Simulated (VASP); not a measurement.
# MgNiGe: structure and properties in VASP, part 4 of 6

What structure and properties does PBEsol give MgNiGe, and how near are they to the measured ones? The start is a cell from a database of measured crystal structures.

VASP 6.6.1; PBEsol, spin-polarised from a ferromagnetic start; plane waves and PAW (Mg, Ni, Ge_d).

Still holding for the runs below: The k-mesh is coarse for a metal.

So far. Step 2 (Full relaxation (PBEsol)): It ends with a largest force of 0.009 eV/Å and a pressure of -0.05 GPa. The volume lies -2.9 % from that of the database's start, which holds the thermal and zero-point expansion of its experiment. Step 3 (Second relaxation): It ends with a largest force of 0.009 eV/Å and a pressure of 0.04 GPa. The volume moved by under 0.01 %: the run met its threshold at the first step. The relaxed cell has a, b, c = 6.410, 4.042, 6.855 Å (conventional setting).

## 4. Density, ELF and potential (PBEsol)

The relaxed cell gets a fresh self-consistent run, on a basis set for its own volume, to fix the density and to check the remaining stress.

Input file INCAR:

```
SYSTEM = MgNiGe
PREC = Accurate
ENCUT = 410
EDIFF = 1E-06
NELM = 100
ISMEAR = 1
SIGMA = 0.2
LREAL = .FALSE.
ALGO = Normal
GGA = PS
NBANDS = 73
ISPIN = 2
MAGMOM = 0 0 0 0 1 1 1 1 0 0 0 0
LASPH = .TRUE.
LMAXMIX = 4
LORBIT = 11
LWAVE = .FALSE.
LCHARG = .TRUE.
ISIF = 2
LELF = .TRUE.
LVHAR = .TRUE.
```

Input file POSCAR:

```
MgNiGe
1.0
    6.4101515334      0.0000000000      0.0000000000
    0.0000000000      4.0424247051      0.0000000000
    0.0000000000      0.0000000000      6.8550232309
Mg Ni Ge
4 4 4
Direct
    0.0031147935      0.2500000000      0.6876048186
    0.4968852065      0.7500000000      0.1876048186
    0.5031147935      0.2500000000      0.8123951814
    0.9968852065      0.7500000000      0.3123951814
    0.3444857054      0.2500000000      0.4446750486
    0.1555142946      0.7500000000      0.9446750486
    0.8444857054      0.2500000000      0.0553249514
    0.6555142946      0.7500000000      0.5553249514
    0.2088010428      0.2500000000      0.1180944017
    0.2911989572      0.7500000000      0.6180944017
    0.7088010428      0.2500000000      0.3819055983
    0.7911989572      0.7500000000      0.8819055983
```

Input file KPOINTS:

```
Automatic mesh
0
Gamma
4 7 4
0 0 0
```

PAW data sets: Mg, Ni and Ge_d (PBE family, release 64).

Run with:

```console
$ mpirun -np 8 vasp_std
```

Log:

```text
[banner, memory and clock lines left out]
running    8 mpi-ranks, on    1 nodes
 distrk:  each k-point on    8 cores,    1 groups
 distr:  one band on    1 cores,    8 groups

 POSCAR found type information on POSCAR MgNiGe
 POSCAR found :  3 types and      12 ions
 [... a notice as in an earlier step ...]

 [... a notice as in an earlier step ...]

 LDA part: xc-table for (Slater+PW92), standard interpolation
|                                                                             |
|           W    W    AA    RRRRR   N    N  II  N    N   GGGG   !!!           |
|           W    W   A  A   R    R  NN   N  II  NN   N  G    G  !!!           |
|           W    W  A    A  R    R  N N  N  II  N N  N  G       !!!           |
|           W WW W  AAAAAA  RRRRR   N  N N  II  N  N N  G  GGG   !            |
|           WW  WW  A    A  R   R   N   NN  II  N   NN  G    G                |
|           W    W  A    A  R    R  N    N  II  N    N   GGGG   !!!           |
|                                                                             |
|     The number of bands has been changed from the values supplied in        |
|     The orbitals not found in the WAVECAR file will be initialized with     |
|     random numbers, which is usually adequate. For correlated               |
|     calculations, however, you should redo the groundstate calculation.     |
|     I found NBANDS = 73. Now, NBANDS = 80.                                  |
|                                                                             |

 POSCAR, INCAR and KPOINTS ok, starting setup
 FFT: planning ... GRIDC
 FFT: planning ... GRID_SOFT
 FFT: planning ... GRID
 WAVECAR not read
 entering main loop
       N       E                     dE             d eps       ncg     rms          rms(c)
DAV:   1     0.104066127150E+04    0.10407E+04   -0.35141E+04 14744   0.255E+03
DAV:   2     0.158104573757E+03   -0.88256E+03   -0.80984E+03 11520   0.767E+02
DAV:   3    -0.453673720190E+02   -0.20347E+03   -0.19443E+03 11664   0.195E+02
DAV:   4    -0.615696759744E+02   -0.16202E+02   -0.16052E+02 13304   0.629E+01
DAV:   5    -0.619722336017E+02   -0.40256E+00   -0.40234E+00 13144   0.112E+01    0.261E+01
DAV:   6    -0.772896780477E+02   -0.15317E+02   -0.89589E+01 15368   0.924E+01    0.423E+01
DAV:   7    -0.570360242158E+02    0.20254E+02   -0.32513E+01 13216   0.580E+01    0.786E+00
DAV:   8    -0.562689957634E+02    0.76703E+00   -0.53816E+00 15472   0.190E+01    0.474E+00
DAV:   9    -0.560954208628E+02    0.17357E+00   -0.13065E+00 13688   0.818E+00    0.126E+00
DAV:  10    -0.560954383147E+02   -0.17452E-04   -0.87646E-02 13008   0.219E+00    0.606E-01
DAV:  11    -0.560935344427E+02    0.19039E-02   -0.62165E-03 15776   0.414E-01    0.352E-01
DAV:  12    -0.560931227955E+02    0.41165E-03   -0.84437E-04 13896   0.159E-01    0.234E-01
DAV:  13    -0.560927975324E+02    0.32526E-03   -0.31349E-04 15312   0.157E-01    0.880E-02
DAV:  14    -0.560927734071E+02    0.24125E-04   -0.11510E-04 15624   0.638E-02    0.317E-02
DAV:  15    -0.560927724921E+02    0.91503E-06   -0.99990E-06 12616   0.174E-02
   1 F= -.56092772E+02 E0= -.56093399E+02  d E =0.187905E-02  mag=     0.0002
```

It took 1.8 min on 8 MPI ranks of Intel Xeon Platinum 8259CL at 2.50GHz (Skylake/Cascade Lake), shared host; peak memory 1.8 GiB; 14 min of CPU time.

Parts of OUTCAR (step 4):

```text
 Found     36 irreducible k-points:

   k-points           NKPTS =     36   k-points in BZ     NKDIM =     36   number of bands    NBANDS=     80

   NELECT =     104.0000    total number of electrons

 E-fermi :   6.7950

 spin component 1
 k-point     1 :       0.0000    0.0000    0.0000
  band No.  band energies     occupation
    ...
     46       5.1046      1.00000
     47       5.1860      1.00000
     48       5.1893      1.00000
     49       5.3437      1.00000
     50       6.1301      1.00001
     51       7.6312     -0.00000
     52       7.7478     -0.00000
     53       8.0263     -0.00000
     54       8.5132     -0.00000
     55       9.2346     -0.00000
    ...

 k-point     2 :       0.2500    0.0000    0.0000
  band No.  band energies     occupation
    ...
     46       5.0680      1.00000
     47       5.1881      1.00000
     48       5.4878      1.00000
     49       5.5246      1.00000
     50       6.7267      0.77110
     51       6.8982      0.12120
     52       8.2090     -0.00000
     53       8.3138     -0.00000
     54       8.3673     -0.00000
     55       8.6509     -0.00000
    ...

 k-point     3 :       0.5000    0.0000    0.0000
  band No.  band energies     occupation
    ...
     46       5.0126      1.00000
     47       5.4660      1.00000
     48       5.4660      1.00000
     49       6.1112      1.00001
     50       6.1112      1.00001
     51       7.9264     -0.00000
     52       7.9264     -0.00000
     53       8.6988     -0.00000
     54       8.6988     -0.00000
     55       8.8817     -0.00000
    ...

 k-point     4 :       0.0000    0.1429    0.0000
  band No.  band energies     occupation
    ...
     47       5.2361      1.00000
     48       5.3425      1.00000
     49       5.3499      1.00000
     50       6.0161      1.00000
     51       6.7279      0.76706
     52       6.8465      0.28995
     53       7.1686     -0.01196
     54       8.4963     -0.00000
     55       8.9111     -0.00000
     56       9.4001     -0.00000
    ...

  Total        0.1622476      0.1698338      0.1661073      0.0000000      0.0000000      0.0000000
  in kB        1.4634227      1.5318473      1.4982353      0.0000000      0.0000000      0.0000000
  external PRESSURE =       1.4978351 kB  Pullay stress =       0.0000000 kB

 POSITION                                       TOTAL-FORCE (eV/Angst)
 -----------------------------------------------------------------------------------
      0.01997      1.01061      4.71355        -0.000264     -0.000000      0.008758
      3.18511      3.03182      1.28604         0.000264     -0.000000      0.008758
      3.22504      1.01061      5.56899        -0.000264     -0.000000     -0.008758
      6.39019      3.03182      2.14148         0.000264     -0.000000     -0.008758
      2.20821      1.01061      3.04826         0.000930     -0.000000     -0.005533
      0.99687      3.03182      6.47577        -0.000930      0.000000     -0.005533
      5.41328      1.01061      0.37925         0.000930      0.000000      0.005533
      4.20195      3.03182      3.80677        -0.000930      0.000000      0.005533
      1.33845      1.01061      0.80954        -0.000477      0.000000     -0.000725
      1.86663      3.03182      4.23705         0.000477     -0.000000     -0.000725
      4.54352      1.01061      2.61797        -0.000477     -0.000000      0.000725
      5.07171      3.03182      6.04548         0.000477      0.000000      0.000725
 -----------------------------------------------------------------------------------
    total drift:                                0.000000      0.000000     -0.000000

  FREE ENERGIE OF THE ION-ELECTRON SYSTEM (eV)
  ---------------------------------------------------
  free  energy   TOTEN  =       -56.0927724921 eV

  energy  without entropy=      -56.0946515396  energy(sigma->0) =      -56.09339884

 total charge
# of ion       s       p       d       tot
------------------------------------------
    1        0.170   0.154   0.034   0.359
    2        0.170   0.154   0.034   0.359
    3        0.170   0.154   0.034   0.359
    4        0.170   0.154   0.034   0.359
    5        0.482   0.503   8.434   9.419
    6        0.482   0.503   8.434   9.419
    7        0.482   0.503   8.434   9.419
    8        0.482   0.503   8.434   9.419
    9        1.128   1.300  10.061  12.488
   10        1.128   1.300  10.061  12.488
   11        1.128   1.300  10.061  12.488
   12        1.128   1.300  10.061  12.488
--------------------------------------------------
tot          7.119   7.827  74.117  89.063

 magnetization (x)
# of ion       s       p       d       tot
------------------------------------------
    1        0.000   0.000   0.000   0.000
    2        0.000   0.000   0.000   0.000
    3        0.000   0.000   0.000   0.000
    4        0.000   0.000   0.000   0.000
    5       -0.000   0.000  -0.000  -0.000
    6       -0.000   0.000  -0.000  -0.000
    7       -0.000   0.000  -0.000  -0.000
    8       -0.000   0.000  -0.000  -0.000
    9       -0.000   0.000   0.000   0.000
   10       -0.000   0.000   0.000   0.000
   11       -0.000   0.000   0.000   0.000
   12       -0.000   0.000   0.000   0.000
--------------------------------------------------
tot         -0.000   0.000  -0.000  -0.000

[... 8 parts as in an earlier step ...]

[... 9 further parts left out ...]
```

With spin, VASP writes an ELF for each channel.

This step gave:

```yaml
scf_cycles: 15
bands: 80
pressure: 0.1498 GPa
```

Valence electrons inside each PAW sphere by angular momentum. Sphere charges, by row:

```
atom  s (e)  p (e)  d (e)  tot (e)
 Mg1   0.17  0.154  0.034    0.359
 Mg2   0.17  0.154  0.034    0.359
 Mg3   0.17  0.154  0.034    0.359
 Mg4   0.17  0.154  0.034    0.359
 Ni5  0.482  0.503  8.434    9.419
 Ni6  0.482  0.503  8.434    9.419
 Ni7  0.482  0.503  8.434    9.419
 Ni8  0.482  0.503  8.434    9.419
 Ge9  1.128    1.3  10.06    12.49
Ge10  1.128    1.3  10.06    12.49
Ge11  1.128    1.3  10.06    12.49
Ge12  1.128    1.3  10.06    12.49
```

Electrostatic potential energy in the ac plane at fractional y = 0.250, with atoms of Mg and Ni and Ge within 0.2 Å of it. With pseudopotentials it is smooth inside the atoms' cores, unlike the true potential.

Values in eV, 10 rows by 16 columns, each cell a mean:
```
  0   1  -1  -2  -1  -2  -5 -10 -11  -7  -2  -1  -7 -16 -13  -4
 -6  -4   0   1   1  -3 -14 -23 -25 -20  -9  -1   1   0  -2  -5
-24 -19  -8  -1   1  -2  -9 -17 -19 -15  -5   0   1  -3 -12 -22
-24 -18  -7  -1   1   0  -2  -3  -3  -1   1   2   1  -3 -12 -21
 -6  -3  -1  -3 -17 -33 -27  -8  -1  -1  -6 -10  -7  -2  -3  -5
  2   2   1  -8 -44 -63 -59 -23  -5 -16 -40 -50 -43 -20  -2   1
  2   2   1  -2 -11 -22 -17  -5  -2 -17 -42 -52 -45 -21  -2   2
  1  -4 -16 -24 -18  -6   0   2   2  -1  -7 -12 -10  -4  -1   1
 -3 -20 -47 -58 -50 -25  -3   2   2   2   2  -3 -21 -39 -34 -10
 -4 -10 -31 -41 -34 -14  -2   0   1   2   1  -7 -42 -62 -60 -21
```
Columns run along a (6.4 Å; values clipped at the 3rd and 97th percentile), rows up along c (6.9 Å). Atoms in or near the plane, at fractional coordinates: Mg at (0.00, 0.69), Mg at (0.50, 0.81), Ni at (0.34, 0.44), Ni at (0.84, 0.06), Ge at (0.21, 0.12), Ge at (0.71, 0.38).

Valence density in the ac plane at fractional y = 0.250, with atoms of Mg and Ni and Ge within 0.2 Å of it. It is the smooth field of the valence electrons, not physical close to the nuclei.

Ten steps, logarithmic in the rise over the least value, from '_' (0 e/Å³) to '@' (15 e/Å³), each cell a mean:
```
......::::::....______....::==++==::
..............________......::::::..
..______________________............
____________________________......__
____________________________________
__________......____________________
______..............________________
____......::::::................____
____....--++**++::....::::::::....__
____..::==##%%##==::::--++++==::..__
____..::++%%@@%%++::--**%%%%**--..__
____..::==**%%**==::--##@@@@##==....
____....::--==--::::--**%%%%**--....
....::::::::::::....::--++++--::....
..::--++++==::..........::::::::::..
::--**%%%%**--....____..::::--==--::
::--##@@@@##--....____..::==##%%**--
::--**%%%%**--..______..::++%%@@%%++
::::--++++--::..______..::==##%%##==
```
Columns run along a (6.4 Å), rows up along c (6.9 Å). Atoms in or near the plane, at fractional coordinates: Mg at (0.00, 0.69), Mg at (0.50, 0.81), Ni at (0.34, 0.44), Ni at (0.84, 0.06), Ge at (0.21, 0.12), Ge at (0.71, 0.38).

ELF of up spins in the ac plane at fractional y = 0.250, with atoms of Mg and Ni and Ge within 0.2 Å of it. It is the smooth field of the valence electrons, not physical close to the nuclei.

Values, 10 rows by 16 columns, each cell a mean:
```
0.28 0.35 0.38 0.41 0.47 0.52 0.46 0.25 0.17 0.34 0.44 0.33 0.24 0.19 0.20 0.23
0.24 0.21 0.20 0.21 0.23 0.22 0.12 0.02 0.01 0.07 0.25 0.34 0.33 0.34 0.36 0.31
0.01 0.03 0.12 0.20 0.23 0.25 0.20 0.10 0.05 0.06 0.12 0.17 0.19 0.20 0.12 0.04
0.02 0.12 0.33 0.38 0.33 0.32 0.34 0.33 0.28 0.26 0.25 0.26 0.29 0.30 0.20 0.05
0.23 0.38 0.42 0.28 0.18 0.12 0.13 0.20 0.27 0.38 0.41 0.44 0.49 0.55 0.53 0.32
0.21 0.28 0.29 0.20 0.06 0.00 0.02 0.16 0.35 0.45 0.32 0.23 0.30 0.46 0.48 0.32
0.19 0.27 0.37 0.35 0.27 0.18 0.18 0.26 0.42 0.45 0.30 0.23 0.30 0.47 0.46 0.29
0.36 0.42 0.44 0.45 0.49 0.48 0.41 0.31 0.31 0.39 0.45 0.49 0.48 0.42 0.34 0.30
0.42 0.46 0.24 0.18 0.22 0.45 0.45 0.29 0.18 0.24 0.31 0.27 0.18 0.09 0.11 0.23
0.32 0.44 0.38 0.30 0.37 0.48 0.50 0.34 0.25 0.32 0.31 0.20 0.06 0.01 0.02 0.16
```
Columns run along a (6.4 Å), rows up along c (6.9 Å). Atoms in or near the plane, at fractional coordinates: Mg at (0.00, 0.69), Mg at (0.50, 0.81), Ni at (0.34, 0.44), Ni at (0.84, 0.06), Ge at (0.21, 0.12), Ge at (0.71, 0.38).

In this run the pressure is 0.15 GPa, small enough to go on.

(Part 4 of 6 ends here.)

[Lines on the potential files, build, host, timing and source positions are cut from VASP's logs without a mark.]

[Logs are printed without paths, hosts, clocks, repeated set-up lines and the standing remarks that a program may print on its own settings, such as how far it seeks lower states.]

[Hosts, paths, dates, database ids (printed as entryN), source tags and the programs' standing remarks are cut or masked in the printed files.]

[A measured line is paired with the nearest computed mode of its activity, which favours agreement.]

[In band tables of VASP the shares of atoms and orbitals are scaled to a sum of 1 inside the atoms' spheres.]
